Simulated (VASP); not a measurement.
# Cs2KYF6 (Fm-3m) in VASP: single point with PBEsol

Aim: the single point of Cs2KYF6 with PBEsol.

Everything below comes from runs of VASP 6.6.1. Logs are shortened: lines on timing, memory, paths and dates and some standing lists are left out, and cuts for length are marked.

### Step 1. The cell of the first run

It takes space group Fm-3m (No. 225, cubic). Conventional cell: a = 9.445 Å, b = 9.445 Å, c = 9.445 Å, α = 90.00°, β = 90.00°, γ = 90.00°. K (site symmetry m-3m) has 6 F at 2.60 Å within 3.4 Å. Within 4.4 Å of Cs (site symmetry -43m) lie 12 F at 3.35 Å and 4 K at 4.09 Å and 4 Y at 4.09 Å. Within 2.8 Å of Y (site symmetry m-3m) lie 6 F at 2.13 Å. Within 2.8 Å of F (site symmetry 4mm) lie 1 Y at 2.13 Å and 1 K at 2.60 Å.

### Step 2. Single point, PBEsol

Input file INCAR:

```
ALGO     = Normal         # electronic algorithm
EDIFF    = 1E-6           # SCF threshold, eV
ENCUT    = 520            # plane-wave cutoff, eV
GGA      = PS             # functional
ISIF     = 2              # what is computed and relaxed
ISMEAR   = 0              # smearing method
LASPH    = T              # aspherical terms in the spheres
LCHARG   = T              # write CHGCAR
LELF     = T              # ELF
LREAL    = F              # projectors in reciprocal space
LUSENCCL = F            
LVHAR    = T            
LWAVE    = F              # write WAVECAR
NBANDS   = 51             # bands
NELM     = 80             # most SCF steps
PREC     = Accurate       # precision mode
SIGMA    = 0.01           # smearing width, eV
```

Input file KPOINTS:

```
k-points
0
Gamma
  2 2 2
```

Input file POSCAR:

```
Cs2KYF6
1.0
    0.0000000000      4.7225000000      4.7225000000
    4.7225000000      0.0000000000      4.7225000000
    4.7225000000      4.7225000000      0.0000000000
K Cs Y F
1 2 1 6
Direct
    0.5000000000      0.5000000000      0.5000000000
    0.2500000000      0.2500000000      0.2500000000
    0.7500000000      0.7500000000      0.7500000000
    0.0000000000      0.0000000000      0.0000000000
    0.7750000000      0.2250000000      0.2250000000
    0.2250000000      0.7750000000      0.2250000000
    0.2250000000      0.7750000000      0.7750000000
    0.7750000000      0.2250000000      0.7750000000
    0.2250000000      0.2250000000      0.7750000000
    0.7750000000      0.7750000000      0.2250000000
```

Potentials or basis: VASP PAW PBE potentials, release 64 (K_sv, Cs_sv, Y_sv, F).

The run is started by

```console
$ cat potpaw_PBE.64/K_sv/POTCAR potpaw_PBE.64/Cs_sv/POTCAR potpaw_PBE.64/Y_sv/POTCAR potpaw_PBE.64/F/POTCAR > POTCAR
$ mpirun -np 1 vasp_std > vasp.out
```

OUTCAR:

```text
EDIFF = 1E-6
   ENCUT = 520
   GGA = PS
   ISIF = 2
   ISMEAR = 0
   LASPH = T
   LREAL = F
   NELM = 80
   PREC = Accurate

 ion  position               nearest neighbor table
   1  0.500  0.500  0.500-   5 2.60   6 2.60   7 2.60   8 2.60   9 2.60  10 2.60
   2  0.250  0.250  0.250-
   3  0.750  0.750  0.750-
   4  0.000  0.000  0.000-   5 2.13   6 2.13   7 2.13   8 2.13   9 2.13  10 2.13
   5  0.775  0.225  0.225-   4 2.13   1 2.60
   6  0.225  0.775  0.225-   4 2.13   1 2.60
   7  0.225  0.775  0.775-   4 2.13   1 2.60
   8  0.775  0.225  0.775-   4 2.13   1 2.60
   9  0.225  0.225  0.775-   4 2.13   1 2.60
  10  0.775  0.775  0.225-   4 2.13   1 2.60

  LATTYP: Found a face centered cubic cell.
 ALAT       =     9.4450000000

  Lattice vectors:

 A1 = (   0.0000000000,   4.7225000000,   4.7225000000)
 A2 = (   4.7225000000,   0.0000000000,   4.7225000000)
 A3 = (   4.7225000000,   4.7225000000,   0.0000000000)

Analysis of symmetry for initial positions (statically):
=====================================================================
 Subroutine PRICEL returns:
 Original cell was already a primitive cell.

 Routine SETGRP: Setting up the symmetry group for a
 face centered cubic supercell.

 Subroutine GETGRP returns: Found 48 space group operations
 (whereof 48 operations were pure point group operations)
 out of a pool of 48 trial point group operations.

The static configuration has the point symmetry O_h .

Analysis of symmetry for dynamics (positions and initial velocities):
=====================================================================
 Subroutine PRICEL returns:
 Original cell was already a primitive cell.

 Routine SETGRP: Setting up the symmetry group for a
 face centered cubic supercell.

 Subroutine GETGRP returns: Found 48 space group operations
 (whereof 48 operations were pure point group operations)
 out of a pool of 48 trial point group operations.

The dynamic configuration has the point symmetry O_h .

 Subroutine INISYM returns: Found 48 space group operations
 (whereof 48 operations are pure point group operations),
 and found     1 'primitive' translations

----------------------------------------------------------------------------------------

                                     Primitive cell

  volume of cell :     210.6424

  direct lattice vectors                    reciprocal lattice vectors
     0.000000000  4.722500000  4.722500000    -0.105876125  0.105876125  0.105876125
     4.722500000  0.000000000  4.722500000     0.105876125 -0.105876125  0.105876125
     4.722500000  4.722500000  0.000000000     0.105876125  0.105876125 -0.105876125

  length of vectors
     6.678623548  6.678623548  6.678623548     0.183382828  0.183382828  0.183382828

  position of ions in fractional coordinates (direct lattice)
     0.500000000  0.500000000  0.500000000
     0.250000000  0.250000000  0.250000000
     0.750000000  0.750000000  0.750000000
     0.000000000  0.000000000  0.000000000
     0.775000000  0.225000000  0.225000000
     0.225000000  0.775000000  0.225000000
     0.225000000  0.775000000  0.775000000
     0.775000000  0.225000000  0.775000000
     0.225000000  0.225000000  0.775000000
     0.775000000  0.775000000  0.225000000

  ion indices of the primitive-cell ions
   primitive index   ion index
                 1           1
                 2           2
                 3           3
                 4           4
                 5           5
                 6           6
                 7           7
                 8           8
                 9           9
                10          10

----------------------------------------------------------------------------------------

 KPOINTS: k-points

Automatic generation of k-mesh.
 Grid dimensions read from file:
 generate k-points for:    2    2    2

 Generating k-lattice:

  Cartesian coordinates                     Fractional coordinates (reciprocal lattice)
    -0.052938062  0.052938062  0.052938062     0.500000000  0.000000000  0.000000000
     0.052938062 -0.052938062  0.052938062     0.000000000  0.500000000  0.000000000
     0.052938062  0.052938062 -0.052938062     0.000000000  0.000000000  0.500000000

  Length of vectors
     0.091691414  0.091691414  0.091691414

  Shift w.r.t. Gamma in fractional coordinates (k-lattice)
     0.000000000  0.000000000  0.000000000

 Subroutine IBZKPT returns following result:
 ===========================================

 Found      3 irreducible k-points:

 Following reciprocal coordinates:
            Coordinates               Weight
  0.000000  0.000000  0.000000      1.000000
  0.500000  0.000000  0.000000      4.000000
  0.500000  0.500000  0.000000      3.000000
   k-points           NKPTS =      3   k-points in BZ     NKDIM =      3   number of bands    NBANDS=     51
   number of dos      NEDOS =    301   number of ions     NIONS =     10
   total plane-waves  NPLWV = 125000
   dimension x,y,z NGX =    50 NGY =   50 NGZ =   50
   dimension x,y,z NGXF=   100 NGYF=  100 NGZF=  100
   ions per type =               1   2   1   6
   NGX,Y,Z   is equivalent  to a cutoff of  12.45, 12.45, 12.45 a.u.
   NGXF,Y,Z  is equivalent  to a cutoff of  24.89, 24.89, 24.89 a.u.
 SYSTEM =  unknown system
   PREC   = accura    normal or accurate (medium, high low for compatibility)
   ISTART =      0    job   : 0-new  1-cont  2-samecut
   ICHARG =      2    charge: 1-file 2-atom 10-const
   ISPIN  =      1    spin polarized calculation?
   LNONCOLLINEAR =      F non collinear calculations
   LSORBIT =      F    spin-orbit coupling
   LASPH  =      T    aspherical Exc in radial PAW
   ENCUT  =  520.0 eV  38.22 Ry    6.18 a.u.  12.42 12.42 12.42*2*pi/ulx,y,z
   NELM   =     80;   NELMIN=  2; NELMDL= -5     # of ELM steps
   EDIFF  = 0.1E-05   stopping-criterion for ELM
   LREAL  =      F    real-space projection
   EDIFFG = 0.1E-04   stopping-criterion for IOM
   NSW    =      0    number of steps for IOM
   IBRION =     -1    ionic relax: 0-MD 1-quasi-New 2-CG
   NFREE  =      0    steps in history (QN), initial steepest desc. (CG)
   ISIF   =      2    stress and relaxation
   ISYM   =      2    0-nonsym 1-usesym 2-fastsym
   POTIM  = 0.5000    time-step for ionic-motion
   TEBEG  =    0.0;   TEEND  =   0.0 temperature during run
   PSTRESS=    0.0 pullay stress
   NELECT =      80.0000    total number of electrons
   NUPDOWN=      -1.0000    fix difference up-down
   EMIN   =  10.00;   EMAX   =-10.00  energy-range for DOS
   EFERMI =   0.00;   METHOD = LEGACY
   ISMEAR =     0;   SIGMA  =   0.01  broadening in eV -4-tet -1-fermi 0-gaus
   EFERMI_NEDOS =   21; number of points for ismear=-14 and -15
   IALGO  =     38    algorithm
   IMIX   =      4    mixing-type and parameters
     AMIX     =   0.40;   BMIX     =  1.00
     AMIX_MAG =   1.60;   BMIX_MAG =  1.00
  volume/ion in A,a.u.               =      21.06       142.15
  Fermi-wavevector in a.u.,A,eV,Ry     =   1.185558  2.240380 19.123643  1.405548
  Thomas-Fermi vector in A             =   2.321749
   LORBIT       =      0    0 simple, 1 ext, 2 COOP (PROOUT), +10 PAW based schemes
   GGA     = PS    functional components
   LHFCALC =     F    Hartree Fock is set to
   AEXX    =    0.0000 exact exchange contribution
   IVDW    =     0    specifies the selected vdW correction
   LEPSILON=     F    determine dielectric tensor
   LRPA    =     F    only Hartree local field effects (RPA)
 non-spin polarized calculation
 Gauss-broadening in eV      SIGMA  =   0.01
  energy-cutoff  :      520.00
  volume of cell :      210.64
 maximum number of plane-waves:      5769
 NGX is ok and might be reduce to    50
   NGX = 25   NGY = 25   NGZ = 25

 number of electron      79.9999975 magnetization

 Free energy of the ion-electron system (eV)
  ---------------------------------------------------
  ext. energy  EPLUGINS =         0.00000000
  ---------------------------------------------------
  free energy    TOTEN  =       -54.94751641 eV

  energy without entropy =      -54.94751641  energy(sigma->0) =      -54.94751641

 E-fermi :  -2.4257     XC(G=0):  -8.7199

 val. band max:       -2.5777890690   @ k =   0.0000   0.0000   0.0000
 cond. band min:       3.9714227602   @ k =   0.0000   0.0000   0.0000
 fundamental gap:      6.5492118291
 Fermi energy:        -2.4257408867

 k-point     1 :       0.0000    0.0000    0.0000
  band No.  band energies     occupation
      1     -39.8458      2.00000
      2     -27.7175      2.00000
      3     -22.4864      2.00000
      4     -22.4864      2.00000
      5     -22.4864      2.00000
      6     -21.6097      2.00000
[... 43 lines left out ...]
     50       8.1543      0.00000
     51       8.1543      0.00000

 k-point     2 :       0.5000    0.0000    0.0000
  band No.  band energies     occupation
      1     -39.8458      2.00000
      2     -27.7176      2.00000
      3     -22.4872      2.00000
      4     -22.4776      2.00000
      5     -22.4776      2.00000
      6     -21.5826      2.00000
[... 43 lines left out ...]
     50       7.0521      0.00000
     51       7.0544      0.00000

 k-point     3 :       0.5000    0.5000    0.0000
  band No.  band energies     occupation
      1     -39.8458      2.00000
      2     -27.7174      2.00000
      3     -22.4977      2.00000
      4     -22.4883      2.00000
      5     -22.4883      2.00000
      6     -21.5579      2.00000
[... 43 lines left out ...]
     50       7.6564      0.00000
     51       7.7259      0.00000

------------------------ aborting loop because EDIFF is reached ----------------------------------------

  FORCE on cell =-STRESS in cart. coord.  units (eV):
  Direction    XX          YY          ZZ          XY          YZ          ZX
  --------------------------------------------------------------------------------------
  -------------------------------------------------------------------------------------
  Total        1.1219875      1.1219875      1.1219875     -0.0000000     -0.0000000      0.0000000
  in kB        8.5340011      8.5340011      8.5340011     -0.0000000     -0.0000000      0.0000000
  external PRESSURE =       8.5340011 kB  Pullay stress =       0.0000000 kB

 VOLUME and BASIS-vectors are now :
 -----------------------------------------------------------------------------
  energy-cutoff  :      520.00
  volume of cell :      210.64
      direct lattice vectors                 reciprocal lattice vectors
     0.000000000  4.722500000  4.722500000    -0.105876125  0.105876125  0.105876125
     4.722500000  0.000000000  4.722500000     0.105876125 -0.105876125  0.105876125
     4.722500000  4.722500000  0.000000000     0.105876125  0.105876125 -0.105876125

 POSITION                                       TOTAL-FORCE (eV/Angst)
 -----------------------------------------------------------------------------------
      4.72250      4.72250      4.72250        -0.000000      0.000000     -0.000000
      2.36125      2.36125      2.36125         0.000000     -0.000000      0.000000
      7.08375      7.08375      7.08375        -0.000000     -0.000000     -0.000000
      0.00000      0.00000      0.00000        -0.000000      0.000000      0.000000
      2.12513      4.72250      4.72250         0.622209      0.000000      0.000000
      4.72250      2.12513      4.72250        -0.000000      0.622209      0.000000
      7.31987      4.72250      4.72250        -0.622209      0.000000      0.000000
      4.72250      7.31987      4.72250        -0.000000     -0.622209      0.000000
      4.72250      4.72250      2.12513        -0.000000      0.000000      0.622209
      4.72250      4.72250      7.31987        -0.000000      0.000000     -0.622209
 -----------------------------------------------------------------------------------
    total drift:                               -0.000000      0.000000      0.000000

  FREE ENERGIE OF THE ION-ELECTRON SYSTEM (eV)
  ---------------------------------------------------
  free  energy   TOTEN  =       -54.9475164089 eV

  energy  without entropy=      -54.9475164089  energy(sigma->0) =      -54.94751641
```

Run time: 37 s. Hardware: 1 × NVIDIA H100 80GB with 1 thread of AMD EPYC 7R13 (Zen 3), shared host; peak memory 1.4 GiB.

Results:

```yaml
Free_energy: -54.9475 eV
Pressure: 0.9 GPa
Largest_force: 0.622 eV/Å
Band_gap_on_the_k_mesh: 6.55 eV
```

Forces on the atoms (eV/Å):
```
K    0.000  0.000  0.000
Cs   0.000  0.000  0.000
Cs   0.000  0.000  0.000
Y    0.000  0.000  0.000
F    0.622  0.000  0.000
F    0.000  0.622  0.000
F   -0.622  0.000  0.000
F    0.000 -0.622  0.000
F    0.000  0.000  0.622
F    0.000  0.000 -0.622
```

Caveat: the k points lie up to 0.58 Å⁻¹ apart; the PAW data sets were made with another functional, which shifts forces and pressure a little; spin-orbit coupling is left out, which moves the levels of the heavy elements. PBEsol gaps usually lie below the measured ones, often by a third to a half.
